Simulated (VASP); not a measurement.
Here is a VASP 6.6.1 calculation.

Contents of INCAR:

```
SYSTEM = Si
ALGO = Normal
EDIFF = 1E-7
ENCUT = 520
GGA = PE
ISIF = 2
ISMEAR = 0
LASPH = .TRUE.
LCHARG = .FALSE.
LREAL = .FALSE.
LWAVE = .FALSE.
NBANDS = 26
NELM = 100
PREC = Accurate
SIGMA = 0.1
```

KPOINTS

```
k-points
0
G
  8 8 8
  0 0 0
```

File POSCAR:

```
Si
1.0
   -3.3290482222      3.3290482222      3.3290482222
    3.3290482222     -3.3290482222      3.3290482222
    3.3290482222      3.3290482222     -3.3290482222
Si
8
Direct
    0.2029714564      0.5000000000      0.0000000000
    0.0000000000      0.2029714564      0.5000000000
    0.5000000000      0.0000000000      0.2029714564
    0.2970285436      0.2970285436      0.2970285436
    0.7970285436      0.5000000000      0.0000000000
    0.0000000000      0.7970285436      0.5000000000
    0.5000000000      0.0000000000      0.7970285436
    0.7029714564      0.7029714564      0.7029714564
```

Potentials or basis: VASP PAW PBE potentials, release 64 (Si).

Command:

```sh
$ cat potpaw_PBE.64/Si/POTCAR > POTCAR
$ mpirun -np 1 vasp_std > vasp.out
```

Question: Predict the band gap on the k mesh.

Answer: Zero (band 16 reaches 7.17 eV, above the bottom of band 17 at 6.99 eV).

Question: What does it give for the pressure?

Answer: -0.1 GPa.

Question: What does it give for the largest force?

Answer: 0.011 eV/Å.

Forces on the atoms (eV/Å):
```
Si   0.006 -0.006 -0.006
Si  -0.006  0.006 -0.006
Si  -0.006 -0.006  0.006
Si   0.006  0.006  0.006
Si  -0.006  0.006  0.006
Si   0.006 -0.006  0.006
Si   0.006  0.006 -0.006
Si  -0.006 -0.006 -0.006
```

The PBE single point behind this (8 atoms in its input) needed 86 s (wall time) on one MPI rank of Intel Xeon 6975P-C (Granite Rapids). The host was shared with other jobs, which can slow a run.
